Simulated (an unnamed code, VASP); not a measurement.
# Cross-check of P between VASP and the unnamed code, part 2 of 2

Aim: how closely do two programs agree when they are given the same cell, functional and k mesh? The cell is taken from a series of runs on this material, whose earlier steps may have relaxed, scaled, displaced or heated it; both programs get it as it stands.

VASP 6.6.1 and the unnamed code.

So far: Starting point; the unnamed code: relaxation of cell and atoms, PBE with D3(BJ), pair 1; VASP: relaxation of cell and atoms, PBE with D3(BJ), pair 1; Comparison.

### Step 5. The unnamed code: relaxation of cell and atoms, PBE with D3(BJ), pair 2

Level of this step: the unnamed code beside VASP: Kohn-Sham DFT, plane waves, PBE with D3(BJ) (unnamed code).

The relaxed volume is the usual yardstick between codes: in a stiff, nearly cubic crystal its relative difference is about their pressure difference at one cell divided by the bulk modulus.

The cell is taken from a series of runs on this material, whose earlier steps may have relaxed, scaled, displaced or heated it; both programs get it as it stands.

input.yaml

```yaml
crystal:
  lattice:
    - [1.6612941774, -5.0968140265, 0.0]
    - [1.6612941774, 5.0968140265, 0.0]
    - [0.0, 0.0, 4.1625285342]
  atoms:
    - { symbol: P, position: [0.8935674037, 0.1064325963, 0.0717376759] }
    - { symbol: P, position: [0.6064325963, 0.3935674037, 0.5717376759] }
    - { symbol: P, position: [0.1064325963, 0.8935674037, 0.9282623241] }
    - { symbol: P, position: [0.3935674037, 0.6064325963, 0.4282623241] }
kpoints:
  mp_grid: { grid: [16, 16, 12] }
hamiltonian:
  xc: pbe
  dispersion: d3bj
  pseudopotentials: { kind: paw, paw: { folder: soft_1 } }
scf:
  occupations: { method: methfessel_paxton, width: 0.2 }
output:
  forces: true
  stress: true
  eigenvalues: true
relax:
  adjacent_minimum: "off"
  f_tol: 0.001
  max_steps: 60
  cell: { stress_tol: 0.01 }
```

On the command line:

```sh
dft run input.yaml --threads 4 --pin off --max-ram 8192MiB --backend cpu --events-out ev --progress --plain --runs-dir out
```

Numbers of over 12 decimals in the logs are rounded to 6 here.

Output:

```text
[...]
Crystal: 4 atoms, lattice volume = 70.491 Å³
Basis set: ecut = 420 eV, 1373 PW (Γ), exchange–correlation on 72×72×60 points (8 copies of the dense FFT grid, shifted against one another)
Bands: 14, of which v1, the nominal top of the filled ones, is band 10 counted from 1 (9 counted from 0)
Symmetry: 8 space group operations
[...]
k-points: 511 of 3072
[...]
--- Relaxed structure (4 steps of the walk, 4 accepted, 1 SCFs on fresh bases) ---
[...]
cell:  # Å, volume = 70.5758 Å³
    - [1.661192, -5.098271, 0.0]
    - [1.661192, 5.098271, 0.0]
    - [0.0, 0.0, 4.166611]
  atoms:
    - { symbol: P, position: [0.893632, 0.106368, 0.071953] }
    - { symbol: P, position: [0.606368, 0.393632, 0.571953] }
    - { symbol: P, position: [0.106368, 0.893632, 0.928047] }
    - { symbol: P, position: [0.393632, 0.606368, 0.428047] }
[key lines of the parts left out:]
SCF converged after 7 iterations
Free energy (F): -3024.157271 eV
Fermi energy:    8.541179 eV
P = ⅓ Tr σ = -0.0006 GPa (-0.006 kbar)
```

Run time: 34 s. Hardware: 4 threads of Arm Neoverse V2, shared host; peak memory 0.73 GiB.

### Step 6. VASP: relaxation of cell and atoms, PBE with D3(BJ), pair 2

The same cell, functional, mesh and smearing now go to VASP, with its own data sets.

INCAR

```
SYSTEM = P
PREC = Accurate
ENCUT = 500
EDIFF = 1E-07
NELM = 120
ISMEAR = 1
SIGMA = 0.2
LREAL = .FALSE.
ALGO = Normal
GGA = PE
IVDW = 12
NBANDS = 16
LORBIT = 11
LWAVE = .FALSE.
LCHARG = .FALSE.
ISIF = 3
IBRION = 2
NSW = 80
EDIFFG = -0.005
LASPH = .TRUE.
GGA_COMPAT = .FALSE.
NELMIN = 4
KPAR = 2
```

POSCAR

```
P
1.0
    1.6612940000     -5.0968140000      0.0000000000
    1.6612940000      5.0968140000      0.0000000000
    0.0000000000      0.0000000000      4.1625290000
P
4
Direct
    0.8935674325      0.1064325675      0.0717376383
    0.6064325675      0.3935674325      0.5717375182
    0.1064325675      0.8935674325      0.9282621214
    0.3935674325      0.6064325675      0.4282622415
```

KPOINTS

```
Automatic mesh
0
Gamma
16 16 12
0 0 0
```

The projector-augmented-wave data sets are P (PBE family, release 64).

On the command line:

```sh
mpirun -np 2 vasp_std
```

Output:

```text
[... set-up lines as in an earlier step ...]
 entering main loop
       N       E                     dE             d eps       ncg     rms          rms(c)
DAV:   1     0.565454852856E+02    0.56545E+02   -0.83296E+03 16352   0.104E+03
DAV:   2    -0.183428046192E+02   -0.74888E+02   -0.72325E+02 22192   0.159E+02
DAV:   3    -0.214801193482E+02   -0.31373E+01   -0.31187E+01 22328   0.348E+01
DAV:   4    -0.215097607972E+02   -0.29641E-01   -0.29633E-01 20496   0.408E+00
[...]
DAV:  11    -0.213742041789E+02   -0.77469E-05   -0.11531E-05 20272   0.257E-02    0.874E-03
DAV:  12    -0.213742046268E+02   -0.44790E-06   -0.56769E-07 20744   0.514E-03    0.264E-03
DAV:  13    -0.213742045787E+02    0.48147E-07   -0.10355E-07 12152   0.227E-03
   1 F= -.22967467E+02 E0= -.22967858E+02  d E =-.229675E+02
[... from here on, the cycles between the ionic steps are left out ...]
   2 F= -.22967667E+02 E0= -.22968045E+02  d E =-.200632E-03
   3 F= -.22967972E+02 E0= -.22968356E+02  d E =-.505461E-03
   4 F= -.22967972E+02 E0= -.22968356E+02  d E =-.505413E-03
   5 F= -.22968023E+02 E0= -.22968403E+02  d E =-.508240E-04
   6 F= -.22968101E+02 E0= -.22968472E+02  d E =-.129061E-03
   7 F= -.22968143E+02 E0= -.22968510E+02  d E =-.412635E-04
   8 F= -.22968182E+02 E0= -.22968542E+02  d E =-.805304E-04
   9 F= -.22968203E+02 E0= -.22968562E+02  d E =-.208439E-04
 trial-energy change:   -0.000021  1 .order   -0.000021   -0.000041   -0.000000
 step:   0.8678(harm=  0.8678)  dis= 0.00060  next Energy=   -22.968202 (dE=-0.206E-04)
 reached required accuracy - stopping structural energy minimisation
```

OUTCAR, selected parts (step 6):

```text
 Edisp (eV)   -1.59077

 Edisp (eV)   -1.58967

  Total       0.01220    -0.00799     0.00181     0.00000     0.00000     0.00000
  in kB       0.27677    -0.18135     0.04109     0.00000     0.00000     0.00000
  external pressure =        0.05 kB  Pullay stress =        0.00 kB

 POSITION                                       TOTAL-FORCE (eV/Angst)
 -----------------------------------------------------------------------------------
      1.65780     -4.01816      0.30416         0.000000     -0.001562      0.001758
      1.65780     -1.08122      2.39293         0.000000      0.001562      0.001758
      1.65780      4.01816      3.87339         0.000000      0.001562     -0.001758
      1.65780      1.08122      1.78462         0.000000     -0.001562     -0.001758
 -----------------------------------------------------------------------------------
    total drift:                               -0.000000     -0.000033      0.000446

  FREE ENERGIE OF THE ION-ELECTRON SYSTEM (eV)
  ---------------------------------------------------
  free  energy   TOTEN  =       -22.9682026515 eV

  energy  without entropy=      -22.9692819016  energy(sigma->0) =      -22.96856240

[... 2 parts as in an earlier step ...]

[... 2 further parts left out ...]
[key lines of the parts left out:]
E-fermi :   7.4304
```

### Step 7. Side by side

Compared:

| quantity | unnamed code | VASP | difference |
| --- | --- | --- | --- |
| volume (Å³) | 70.58 | 70.63 | -0.08 % |
| edge a after relaxation, in the typed setting (Å) | 5.362 | 5.362 | +0.00 % |
| edge c after relaxation, in the typed setting (Å) | 4.167 | 4.178 | -0.26 % |

### Step 8. Outcome

- difference in edge c after relaxation, in the typed setting (relaxation of cell and atoms, PBE with D3(BJ), pair 1): -0.36 %
- difference in edge c after relaxation, in the typed setting (relaxation of cell and atoms, PBE with D3(BJ), pair 2): -0.26 %

**Reading.** The difference in edge c after relaxation, in the typed setting is -0.36 % (relaxation of cell and atoms, PBE with D3(BJ), pair 1), within the 1.2 % picked in this series as the mark of a large difference, as far as the stopping tolerances let one tell. How closely two codes agree says nothing of how well the functional describes the real material.

[Lines on the potential files, build, host, timing and source positions are cut from VASP's logs without a mark.]

[Logs are printed without paths, hosts, clocks, repeated set-up lines and the standing remarks that a program may print on its own settings, such as how far it seeks lower states.]

[Hosts, paths, dates, database ids (printed as entryN), source tags and the programs' standing remarks are cut or masked in the printed files.]

[VASP runs that did not converge can be left out without a line of their own.]
